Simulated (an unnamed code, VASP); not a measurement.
# Two plane-wave programs on NaB

```
Na B
1.0
     0.00858    2.86194    2.85283
     2.71423    0.13312    2.72830
     2.64195    2.66511    0.20540
Na B
1 1
Direct
  0.00000 0.00000 0.00000
  0.50000 0.50000 0.50000
```

Alike in both runs: task single point; functional PBE; k mesh 6 × 6 × 6; occupations gaussian, width 0.1 eV; no spin polarisation.

|  | VASP | unnamed code |
| --- | --- | --- |
| version | VASP 6.6.1 | unnamed code |
| potentials or method | VASP PAW PBE potentials, release 64 (Na_pv, B) | scalar-relativistic, plane waves, PAW |
| plane-wave cutoff (eV) | 520 | 420 |
| valence electrons in the cell | 10 | 12 |

```csv
,VASP,unnamed code,unnamed code less VASP
gap on the k mesh at the Fermi level (eV),none,none,-
pressure (GPa),0.1,0.0,-0.05
largest component of the traceless stress (GPa),1.08,1.08,-0.001
```

A gap of «none» marks a metal or a gap that the smearing closes. The two sets of potentials don't hold the same shells in valence.

How long it took:

- unnamed code: 7.1 s of wall time on 1 thread (processor not recorded), started by `dft run input.yaml --threads 1 --pin off --max-ram 1331MiB --backend cpu --events-out ev --progress --plain --runs-dir out`.

Each run was timed once on a host shared with other jobs, which can slow it. A run may also have computed things that aren't shown. The unnamed code was a development build.
